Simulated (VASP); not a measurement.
# A single sheet of CrSBr: relaxation and electronic structure, part 2 of 3

How does a single sheet of CrSBr behave as a surface?

VASP 6.6.1; LDA, spin-polarised from a ferromagnetic start; plane waves and PAW (Br, Cr, S).

Still holding for the runs below: The magnetic state follows from one typed start and may not be the lowest.

So far. Step 2 (Relaxing the slab): The run ended after 9 ionic steps, 0.082 eV below its first step, once the forces on the free atoms met EDIFFG = -0.03.

### Step 3. Vacuum level and density of states

A static run writes the electrostatic potential without exchange and correlation (LVHAR), which is flat in the vacuum and gives the level to count from. The dipole correction cancels the field that unlike faces would set up across the vacuum.

Input file INCAR:

```
SYSTEM = CrSBr
PREC = Normal
ENCUT = 300
EDIFF = 1E-06
NELM = 120
ISMEAR = 0
SIGMA = 0.05
LREAL = .FALSE.
ALGO = Fast
GGA = CA
NBANDS = 38
ISPIN = 2
MAGMOM = 0 0 3 3 0 0
LMAXMIX = 4
LORBIT = 11
LWAVE = .TRUE.
LCHARG = .TRUE.
IDIPOL = 3
LDIPOL = .TRUE.
DIPOL = 0.5 0.5 0.5
LVHAR = .TRUE.
LVACPOTAV = .TRUE.
LELF = .TRUE.
NEDOS = 1500
```

Input file POSCAR:

```
CrSBr
1.0
    3.5404561400      0.0000000000      0.0000000000
    0.0000000000      4.7554718500      0.0000000000
    0.0000000000      0.0000000000     20.6079277397
Br Cr S
2 2 2
Direct
    0.5000000000      0.5000000000      0.6309741430
    0.0000000000      0.0000000000      0.3690258570
    0.0000000000      0.5000000000      0.5472152263
    0.5000000000      0.0000000000      0.4527847737
    0.0000000000      0.0000000000      0.5273183100
    0.5000000000      0.5000000000      0.4726816900
```

Input file KPOINTS:

```
Automatic mesh
0
Gamma
7 5 1
0 0 0
```

Input file KPOINTS_OPT:

```
Line mode
14
Line-mode
Reciprocal
  0.00000000   0.00000000   0.00000000 GAMMA
  0.50000000   0.00000000   0.00000000 X

  0.50000000   0.00000000   0.00000000 X
  0.50000000   0.50000000   0.00000000 S

  0.50000000   0.50000000   0.00000000 S
  0.00000000   0.50000000   0.00000000 Y

  0.00000000   0.50000000   0.00000000 Y
  0.00000000   0.00000000   0.00000000 GAMMA

  0.00000000   0.00000000   0.00000000 GAMMA
  0.50000000   0.50000000   0.00000000 S
```

PAW data sets: Br, Cr and S (LDA family, release 64).

Run with:

```bash
$ mpirun -np 2 vasp_std
```

Log:

```text
[banner, memory and clock lines left out]
running    2 mpi-ranks, on    1 nodes
 distrk:  each k-point on    2 cores,    1 groups
 distr:  one band on    1 cores,    2 groups

 POSCAR found type information on POSCAR BrCrS
 POSCAR found :  3 types and       6 ions
 LDA part: xc-table for (Slater(with rela. corr.)+CA(PZ))
 , standard interpolation
 POSCAR, INCAR and KPOINTS ok, starting setup
 FFT: planning ... GRIDC
 FFT: planning ... GRID_SOFT
 FFT: planning ... GRID
 WAVECAR not read
 entering main loop
       N       E                     dE             d eps       ncg     rms          rms(c)
DAV:   1     0.265858315724E+03    0.26586E+03   -0.93884E+03  1832   0.516E+02
DAV:   2     0.334217894668E+01   -0.26252E+03   -0.23935E+03  2014   0.159E+02
DAV:   3    -0.395752249077E+02   -0.42917E+02   -0.41540E+02  2448   0.749E+01
DAV:   4    -0.418855547808E+02   -0.23103E+01   -0.22992E+01  2600   0.255E+01
DAV:   5    -0.419551554463E+02   -0.69601E-01   -0.69551E-01  2574   0.341E+00    0.200E+01
RMM:   6    -0.405478569393E+02    0.14073E+01   -0.23816E+01  2229   0.350E+01    0.227E+01
RMM:   7    -0.382779853601E+02    0.22699E+01   -0.37843E+00  1876   0.147E+01    0.906E+00
RMM:   8    -0.383085430585E+02   -0.30558E-01   -0.81172E-01  2568   0.276E+00    0.348E+00
RMM:   9    -0.382669994719E+02    0.41544E-01   -0.24862E-01  2672   0.225E+00    0.103E+00
RMM:  10    -0.382709521821E+02   -0.39527E-02   -0.43151E-02  2772   0.636E-01    0.497E-01
RMM:  11    -0.382700405361E+02    0.91165E-03   -0.58746E-03  2492   0.371E-01    0.248E-01
RMM:  12    -0.382704914092E+02   -0.45087E-03   -0.20306E-03  2684   0.165E-01    0.141E-01
RMM:  13    -0.382707861465E+02   -0.29474E-03   -0.31746E-04  2696   0.850E-02    0.544E-02
RMM:  14    -0.382709866088E+02   -0.20046E-03   -0.11226E-04  2476   0.356E-02    0.219E-02
RMM:  15    -0.382711352637E+02   -0.14865E-03   -0.44634E-05  2594   0.214E-02    0.137E-02
RMM:  16    -0.382712263789E+02   -0.91115E-04   -0.91441E-06  2415   0.134E-02    0.102E-02
RMM:  17    -0.382714078176E+02   -0.18144E-03   -0.10381E-05  2324   0.102E-02    0.681E-03
RMM:  18    -0.382715382268E+02   -0.13041E-03   -0.18978E-05  2378   0.108E-02    0.487E-03
RMM:  19    -0.382715579410E+02   -0.19714E-04   -0.45121E-06  2230   0.693E-03    0.248E-03
RMM:  20    -0.382715657574E+02   -0.78164E-05   -0.82346E-07  1904   0.477E-03    0.131E-03
RMM:  21    -0.382715726532E+02   -0.68958E-05   -0.31585E-07  1812   0.286E-03    0.998E-04
RMM:  22    -0.382715780161E+02   -0.53629E-05   -0.19473E-07  1744   0.179E-03    0.662E-04
RMM:  23    -0.382715816540E+02   -0.36379E-05   -0.95280E-08  1681   0.150E-03    0.484E-04
RMM:  24    -0.382715846121E+02   -0.29581E-05   -0.77998E-08  1631   0.126E-03    0.479E-04
RMM:  25    -0.382715860903E+02   -0.14781E-05   -0.35572E-08  1543   0.111E-03    0.232E-04
RMM:  26    -0.382715870665E+02   -0.97625E-06   -0.12224E-08  1373   0.759E-04
|                                                                             |
|           W    W    AA    RRRRR   N    N  II  N    N   GGGG   !!!           |
|           W    W   A  A   R    R  NN   N  II  NN   N  G    G  !!!           |
|           W    W  A    A  R    R  N N  N  II  N N  N  G       !!!           |
|           W WW W  AAAAAA  RRRRR   N  N N  II  N  N N  G  GGG   !            |
|           WW  WW  A    A  R   R   N   NN  II  N   NN  G    G                |
|           W    W  A    A  R    R  N    N  II  N    N   GGGG   !!!           |
|                                                                             |
|     Did not find any points to average over, which means that no vacuum     |
|     field-free region was found. Please increase the size of  your cell     |
|     in the dimension of the dipole correction to obtain accurate            |
|     workfunction values.                                                    |
|                                                                             |

   1 F= -.38271587E+02 E0= -.38271583E+02  d E =-.879609E-05  mag=     6.0000
 Start KPOINTS_OPT (optional k-point list driver)
k-point batch [1-12\70]
       N       E                     dE             ncg
DAV:   1     0.555349970616E+02   -0.38362E+04     1824
DAV:   2    -0.292043361867E+04   -0.29760E+04     2102
DAV:   3    -0.337446988997E+04   -0.45404E+03     2280
DAV:   4    -0.339608232917E+04   -0.21612E+02     2374
DAV:   5    -0.339687357653E+04   -0.79125E+00     2550
DAV:   6    -0.339691140273E+04   -0.37826E-01     2614
DAV:   7    -0.339691207490E+04   -0.67217E-03     2480
DAV:   8    -0.339691210580E+04   -0.30896E-04     2476
DAV:   9    -0.339691210755E+04   -0.17537E-05     1770
DAV:  10    -0.339691210759E+04   -0.38600E-07     1448
[...]
k-point batch [61-70\70]
       N       E                     dE             ncg
DAV:   1     0.104210244258E+03   -0.72876E+04     1520
DAV:   2    -0.234096039800E+04   -0.24452E+04     1708
DAV:   3    -0.270372219058E+04   -0.36276E+03     1976
DAV:   4    -0.272139632697E+04   -0.17674E+02     2008
DAV:   5    -0.272209893093E+04   -0.70260E+00     2122
DAV:   6    -0.272213610653E+04   -0.37176E-01     2188
DAV:   7    -0.272213702522E+04   -0.91869E-03     2154
DAV:   8    -0.272213706160E+04   -0.36374E-04     2074
DAV:   9    -0.272213706276E+04   -0.11660E-05     1562
DAV:  10    -0.272213706286E+04   -0.97373E-07     1186
 writing wavefunctions
```

Wall time 87 s (2 MPI ranks of Intel Xeon 6975P-C (Granite Rapids), shared host); peak memory 0.45 GiB; 2.9 min of CPU time.

Parts of OUTCAR (step 3):

```text
 Found     12 irreducible k-points:

   k-points           NKPTS =     12   k-points in BZ     NKDIM =     12   number of bands    NBANDS=     38

   NELECT =      38.0000    total number of electrons

 E-fermi :  -2.3324

 spin component 1
 k-point     1 :       0.0000    0.0000    0.0000
  band No.  band energies     occupation
    ...
     18      -3.4991      1.00000
     19      -3.4340      1.00000
     20      -3.4001      1.00000
     21      -2.8358      1.00000
     22      -2.4394      0.99876
     23      -2.2118      0.00032
     24      -2.0496      0.00000
     25      -0.5738      0.00000
     26      -0.4976      0.00000
     27       2.0909      0.00000
    ...

 k-point     2 :       0.1429    0.0000    0.0000
  band No.  band energies     occupation
    ...
     18      -3.3820      1.00000
     19      -3.0938      1.00000
     20      -3.0781      1.00000
     21      -2.8123      1.00000
     22      -2.5388      1.00000
     23      -2.1482      0.00000
     24      -2.0919      0.00000
     25      -1.1441      0.00000
     26      -0.8861      0.00000
     27       2.5086      0.00000
    ...

 k-point     3 :       0.2857    0.0000    0.0000
  band No.  band energies     occupation
    ...
     18      -3.2846      1.00000
     19      -3.1044      1.00000
     20      -2.9527      1.00000
     21      -2.8104      1.00000
     22      -2.7416      1.00000
     23      -2.2011      0.00010
     24      -2.1230      0.00000
     25      -1.2196      0.00000
     26      -1.1037      0.00000
     27       2.8618      0.00000
    ...

 k-point     4 :       0.4286    0.0000    0.0000
  band No.  band energies     occupation
    ...
     18      -3.3579      1.00000
     19      -3.2933      1.00000
     20      -3.2235      1.00000
     21      -2.9350      1.00000
     22      -2.7838      1.00000
     23      -2.2127      0.00036
     24      -2.1631      0.00000
     25      -0.8250      0.00000
     26      -0.7870      0.00000
     27       2.7233      0.00000
    ...

  Total       -2.9774849     -4.1217310     -0.1429929      0.0000000      0.0000000      0.0000000
  in kB      -13.7490594    -19.0328168     -0.6602947      0.0000000      0.0000000      0.0000000
  external PRESSURE =     -11.1473903 kB  Pullay stress =       0.0000000 kB

 POSITION                                       TOTAL-FORCE (eV/Angst)
 -----------------------------------------------------------------------------------
      1.77023      2.37774     13.00307         0.000000      0.000000      0.000009
      0.00000      0.00000      7.60486         0.000000      0.000000     -0.000009
      0.00000      2.37774     11.27697         0.000000      0.000000      0.001534
      1.77023      0.00000      9.33096         0.000000      0.000000     -0.001534
      0.00000      0.00000     10.86694         0.000000      0.000000      0.014839
      1.77023      2.37774      9.74099         0.000000      0.000000     -0.014839
 -----------------------------------------------------------------------------------
    total drift:                                0.000000      0.000000      0.000000

  FREE ENERGIE OF THE ION-ELECTRON SYSTEM (eV)
  ---------------------------------------------------
  free  energy   TOTEN  =       -38.2715870665 eV

  energy  without entropy=      -38.2715782704  energy(sigma->0) =      -38.27158267

 vacuum level on the upper side and lower side of the slab         3.371         3.371

 total charge
# of ion       s       p       d       tot
------------------------------------------
    1        1.614   3.228   0.024   4.866
    2        1.614   3.228   0.024   4.866
    3        0.387   0.547   4.288   5.222
    4        0.387   0.547   4.288   5.222
    5        1.332   2.395   0.000   3.727
    6        1.332   2.395   0.000   3.727
--------------------------------------------------
tot          6.665  12.342   8.623  27.630

[... 9 parts as in an earlier step ...]

[... 10 further parts left out ...]
```

With spin, VASP writes an ELF for each channel.

Numbers from this step:

```
electronic cycles                                 : 26
Fermi energy                                      : -2.332 eV
moment of the cell, from the last line of the log : 6 μB
least gap on mesh and path                        : 0.2159 eV
least direct gap on mesh and path                 : 0.2275 eV
vacuum levels                                     : 3.371, 3.371 eV
ionisation potentials of the upper and lower face : 5.810, 5.810 eV
electron affinities of the upper and lower face   : 5.594, 5.594 eV
```

Spin up. The electronic bands at the labelled points (eV, zero at the valence-band top; v1 is the highest filled band, c1 the lowest empty one):

```csv
point,v4,v3,v2,v1,c1,c2,c3,c4
Γ,-0.99,-0.96,-0.40,0.00,0.23,0.39,1.87,1.94
0.54 of the way,-0.65,-0.51,-0.34,-0.31,0.25,0.32,1.18,1.33
X,-0.88,-0.88,-0.42,-0.42,0.25,0.25,1.71,1.71
0.54 of the way,-0.85,-0.85,-0.55,-0.55,1.49,1.49,1.81,1.81
S,-0.84,-0.84,-0.49,-0.49,1.84,1.84,2.32,2.32
0.46 of the way,-0.54,-0.54,-0.42,-0.42,1.48,1.48,2.42,2.42
Y,-0.63,-0.63,-0.39,-0.39,2.11,2.11,2.23,2.23
0.54 of the way,-0.75,-0.72,-0.60,-0.59,1.09,1.86,1.94,2.04
Γ,-0.99,-0.96,-0.40,0.00,0.23,0.39,1.87,1.94
0.54 of the way,-0.76,-0.55,-0.48,-0.47,1.19,1.46,1.47,1.97
S,-0.84,-0.84,-0.49,-0.49,1.84,1.84,2.32,2.32
```

Of the projections kept (Br, Cr, S), the largest for each band there; the rest of the weight can lie on other orbitals:

```
point       v4       v3       v2       v1       c1       c2       c3       c4
    Γ  Cr 1.00  Cr 0.74  Cr 0.62  Cr 0.72  Cr 0.89  Cr 0.78  Cr 0.61  Cr 0.58
    X  Cr 0.99  Cr 0.99  Cr 0.73  Cr 0.73  Cr 0.87  Cr 0.87  Cr 0.69  Cr 0.69
    S  Cr 0.99  Cr 0.99  Cr 0.87  Cr 0.87  Cr 0.69  Cr 0.69  Cr 0.63  Cr 0.63
    Y  Cr 0.81  Cr 0.81  Cr 0.86  Cr 0.86  Cr 0.61  Cr 0.61  Cr 0.66  Cr 0.66
    Γ  Cr 1.00  Cr 0.74  Cr 0.62  Cr 0.72  Cr 0.89  Cr 0.78  Cr 0.61  Cr 0.58
    S  Cr 0.99  Cr 0.99  Cr 0.87  Cr 0.87  Cr 0.69  Cr 0.69  Cr 0.63  Cr 0.63
```

The density of states has structure finer than the step of the table below, so its rows give means over 1 eV, whole bins alone (the curve runs from -12.0 to 8.14 eV). Peaks (eV: height): total up -4.5: 5.81, -1.0: 8.20, -0.5: 11.9, 1.7: 5.36; total down -3.1: 6.64, 1.7: 13.7, 2.7: 5.42, 7.0: 5.94; Br s up 4.9: 0.0585, 5.2: 0.0633, 5.7: 0.124, 7.1: 0.0762; Br p up -4.5: 1.59, -4.2: 1.54, -3.2: 1.53, -2.4: 1.61; Br p down -3.8: 1.47, -3.1: 2.19, -2.8: 2.17, -2.1: 1.87.

Means over bins of 0.073 eV. Table of density of states by energy, zero at the valence-band top; means over each step; 7 of 14 lines; values in states/eV/cell:

```
energy (eV)  total up  total down  Br s up  Br p up  Br p down  Cr s up  Cr s down
         -7         0           0        0        0          0        0          0
         -6     0.994       0.426  0.00463   0.0456     0.0238    0.115     0.0570
         -5      2.26        1.77   0.0121    0.387      0.222   0.0942      0.127
         -4      3.13        2.69  0.00858    0.692      0.732   0.0416     0.0549
         -3      3.09        3.42  0.00823    0.948       1.11   0.0315     0.0246
         -2      2.46        3.02  0.00136    0.670      0.931   0.0118     0.0124
         -1      4.67       0.624  0.00221    0.333      0.172   0.0427     1.0e-3
          0      1.74      3.4e-4  0.00106    0.167          0   0.0189          0
          1      1.28        2.85  0.00722   0.0854     0.0842  0.00133     0.0297
          2      2.21        3.55  0.00918    0.168      0.106  0.00357     0.0317
          3    0.0990        3.25   3.3e-4  0.00301      0.141   4.8e-4    0.00376
          4   0.00859       0.304   6.4e-4        0    0.00750   5.5e-4    0.00177
          5     0.637       0.512   0.0242  0.00992    0.00981   0.0419     0.0167
          6      2.14        1.82   0.0316   0.0585     0.0436    0.156     0.0993
          7      3.53        3.03   0.0362    0.112     0.0806    0.209      0.182
```

Zero at the Fermi level. Table of planar average of the electrostatic potential by height:

```csv
height (Å),planar average of the electrostatic potential (eV)
0.0,5.70
0.5,5.70
1.0,5.70
1.5,5.70
2.0,5.70
2.5,5.70
3.0,5.70
3.5,5.70
4.0,5.70
4.5,5.70
5.0,5.70
5.5,5.67
6.0,5.51
6.5,4.75
7.0,0.651
7.5,-3.63
8.0,-2.62
8.5,0.683
9.0,-3.23
9.5,-10.1
10.0,-8.77
10.5,-7.82
11.0,-10.7
11.5,-4.83
12.0,0.328
12.5,-1.73
13.0,-3.82
13.5,-0.747
14.0,4.39
14.5,5.43
15.0,5.65
15.5,5.69
16.0,5.70
16.5,5.70
17.0,5.70
17.5,5.70
18.0,5.70
18.5,5.70
19.0,5.70
19.5,5.70
20.0,5.70
```

Density of states in the PAW spheres, an atom over height of the layer and energy from the Fermi level.

Ten even steps from '0' (0.00 states/eV) to '9' (2.67 states/eV), each cell a mean:
```
000000
010010
030030
190091
060060
111111
211112
322223
421124
431134
221122
231132
332233
221122
011110
011110
011110
000000
000000
000000
000000
000000
```
Columns: height of the layer (Å) from 7.6 to 13 (not evenly spaced); rows upwards: energy from the Fermi level (eV) from -7.9 to 0.5.

Spin down. Electronic bands along the path, in eV, zero at the valence-band top; v1 is the highest filled band, c1 the lowest empty one:

```csv
point,v4,v3,v2,v1,c1,c2,c3,c4
Γ,-2.30,-1.61,-0.90,-0.78,0.64,0.77,0.86,1.57
0.54 of the way,-2.25,-2.22,-2.07,-1.57,1.10,1.29,1.41,1.50
X,-2.25,-2.25,-2.03,-2.03,0.97,0.97,1.45,1.45
0.54 of the way,-2.41,-2.41,-1.96,-1.96,0.81,0.81,1.63,1.63
S,-2.72,-2.72,-2.04,-2.04,1.22,1.22,1.64,1.64
0.46 of the way,-2.36,-2.36,-1.90,-1.90,1.28,1.28,1.62,1.62
Y,-1.99,-1.99,-1.45,-1.45,0.80,0.80,1.55,1.55
0.54 of the way,-2.25,-1.78,-1.38,-1.34,0.87,0.93,1.11,1.44
Γ,-2.30,-1.61,-0.90,-0.78,0.64,0.77,0.86,1.57
0.54 of the way,-2.42,-2.42,-1.78,-1.51,1.00,1.03,1.55,1.58
S,-2.72,-2.72,-2.04,-2.04,1.22,1.22,1.64,1.64
```

Of the projections kept (Br, Cr, S), the largest for each band there; the rest of the weight can lie on other orbitals:

```csv
point,v4,v3,v2,v1,c1,c2,c3,c4
Γ,Br 0.73,Br 0.54,S 0.51,S 0.75,Cr 1.00,Cr 0.91,Cr 0.98,Cr 1.00
X,S 0.61,S 0.61,Br 0.83,Br 0.83,Cr 0.89,Cr 0.89,Cr 0.97,Cr 0.97
S,Cr 0.35,Cr 0.35,Br 0.70,Br 0.70,Cr 0.96,Cr 0.96,Cr 0.97,Cr 0.97
Y,Br 0.60,Br 0.60,Br 0.53,Br 0.53,Cr 0.94,Cr 0.94,Cr 0.95,Cr 0.95
Γ,Br 0.73,Br 0.54,S 0.51,S 0.75,Cr 1.00,Cr 0.91,Cr 0.98,Cr 1.00
S,Cr 0.35,Cr 0.35,Br 0.70,Br 0.70,Cr 0.96,Cr 0.96,Cr 0.97,Cr 0.97
```

Spin density in the ca plane at fractional y = 0.000, with atoms of Br and Cr and S within 0.2 Å of it.

Ten even steps from '0' (0.0 e/Å³) to '9' (2.3 e/Å³), each cell a mean:
```
00000000000000000000000000000000000000000000
00000000000000000000000000000000000000000000
00000000000000000000022000000000000000000000
00000000000000000000377300000000000000000000
00000000000000000001499510000000000000000000
00000000000000000000144100000000000000000000
00000000000000000000011000000000000000000000
00000000000000000000000000000000000000000000
00000000000000000000000000000000000000000000
```
Columns run along c (16.0 Å, from fractional 0.07 to 0.85 of the cell), rows up along a (3.5 Å). Atoms in or near the plane, at fractional coordinates: Br at (0.37, 0.00), Cr at (0.45, 0.50), S at (0.53, 0.00).

Valence density in the ca plane at fractional y = 0.000, with atoms of Br and Cr and S within 0.2 Å of it. It is the smooth field of the valence electrons, not physical close to the nuclei.

Values in e/Å³, 5 rows by 16 columns, each cell a mean:
```
0.0 0.0 0.0 0.0 0.0 0.7 0.9 0.4 0.5 0.9 0.4 0.0 0.0 0.0 0.0 0.0
0.0 0.0 0.0 0.0 0.0 0.2 0.4 0.7 0.8 0.4 0.1 0.0 0.0 0.0 0.0 0.0
0.0 0.0 0.0 0.0 0.0 0.0 0.2 1.6 1.6 0.2 0.0 0.0 0.0 0.0 0.0 0.0
0.0 0.0 0.0 0.0 0.0 0.3 0.6 0.5 0.6 0.6 0.2 0.0 0.0 0.0 0.0 0.0
0.0 0.0 0.0 0.0 0.0 0.7 0.7 0.4 0.6 0.8 0.5 0.0 0.0 0.0 0.0 0.0
```
Columns run along c (16.0 Å, from fractional 0.07 to 0.85 of the cell), rows up along a (3.5 Å). Atoms in or near the plane, at fractional coordinates: Br at (0.37, 0.00), Cr at (0.45, 0.50), S at (0.53, 0.00).

Electrostatic potential energy in the ca plane at fractional y = 0.000, with atoms of Br and Cr and S within 0.2 Å of it. With pseudopotentials it is smooth inside the atoms' cores, unlike the true potential.

Values in eV, 5 rows by 16 columns, each cell a mean:
```
  3   3   3   3   3   3 -21 -48  -7 -10 -49 -10   3   3   3   3
  3   3   3   3   3   3   0  -6 -18 -18  -5   1   3   3   3   3
  3   3   3   3   3   3   2  -1 -28 -28  -1   2   3   3   3   3
  3   3   3   3   3   3  -4 -15 -13 -13 -13   0   3   3   3   3
  3   3   3   3   3   3 -27 -54  -7 -12 -58 -14   3   3   3   3
```
Columns run along c (16.0 Å, from fractional 0.02 to 0.80 of the cell; values clipped at the 3rd and 97th percentile), rows up along a (3.5 Å). Atoms in or near the plane, at fractional coordinates: Br at (0.37, 0.00), Cr at (0.45, 0.50), S at (0.53, 0.00).

The map of layer states is cut here 0.5 eV above the Fermi level, so it leaves out the states above that.

The vacuum level lies 5.81 eV above the highest filled level at the upper face; both faces agree, as the slab has next to no dipole.

The program found no field-free point at its default tolerance, but its printed level agrees with the flat part of the planar average.

(Part 2 of 3 ends here.)

[Lines on the potential files, build, host, timing and source positions are cut from VASP's logs without a mark.]

[Logs are printed without paths, hosts, clocks, repeated set-up lines and the standing remarks that a program may print on its own settings, such as how far it seeks lower states.]

[Hosts, paths, dates, database ids (printed as entryN), source tags and the programs' standing remarks are cut or masked in the printed files.]

[In band tables of VASP the shares of atoms and orbitals are scaled to a sum of 1 inside the atoms' spheres.]

[Runs that stopped without an error message from VASP are left out.]
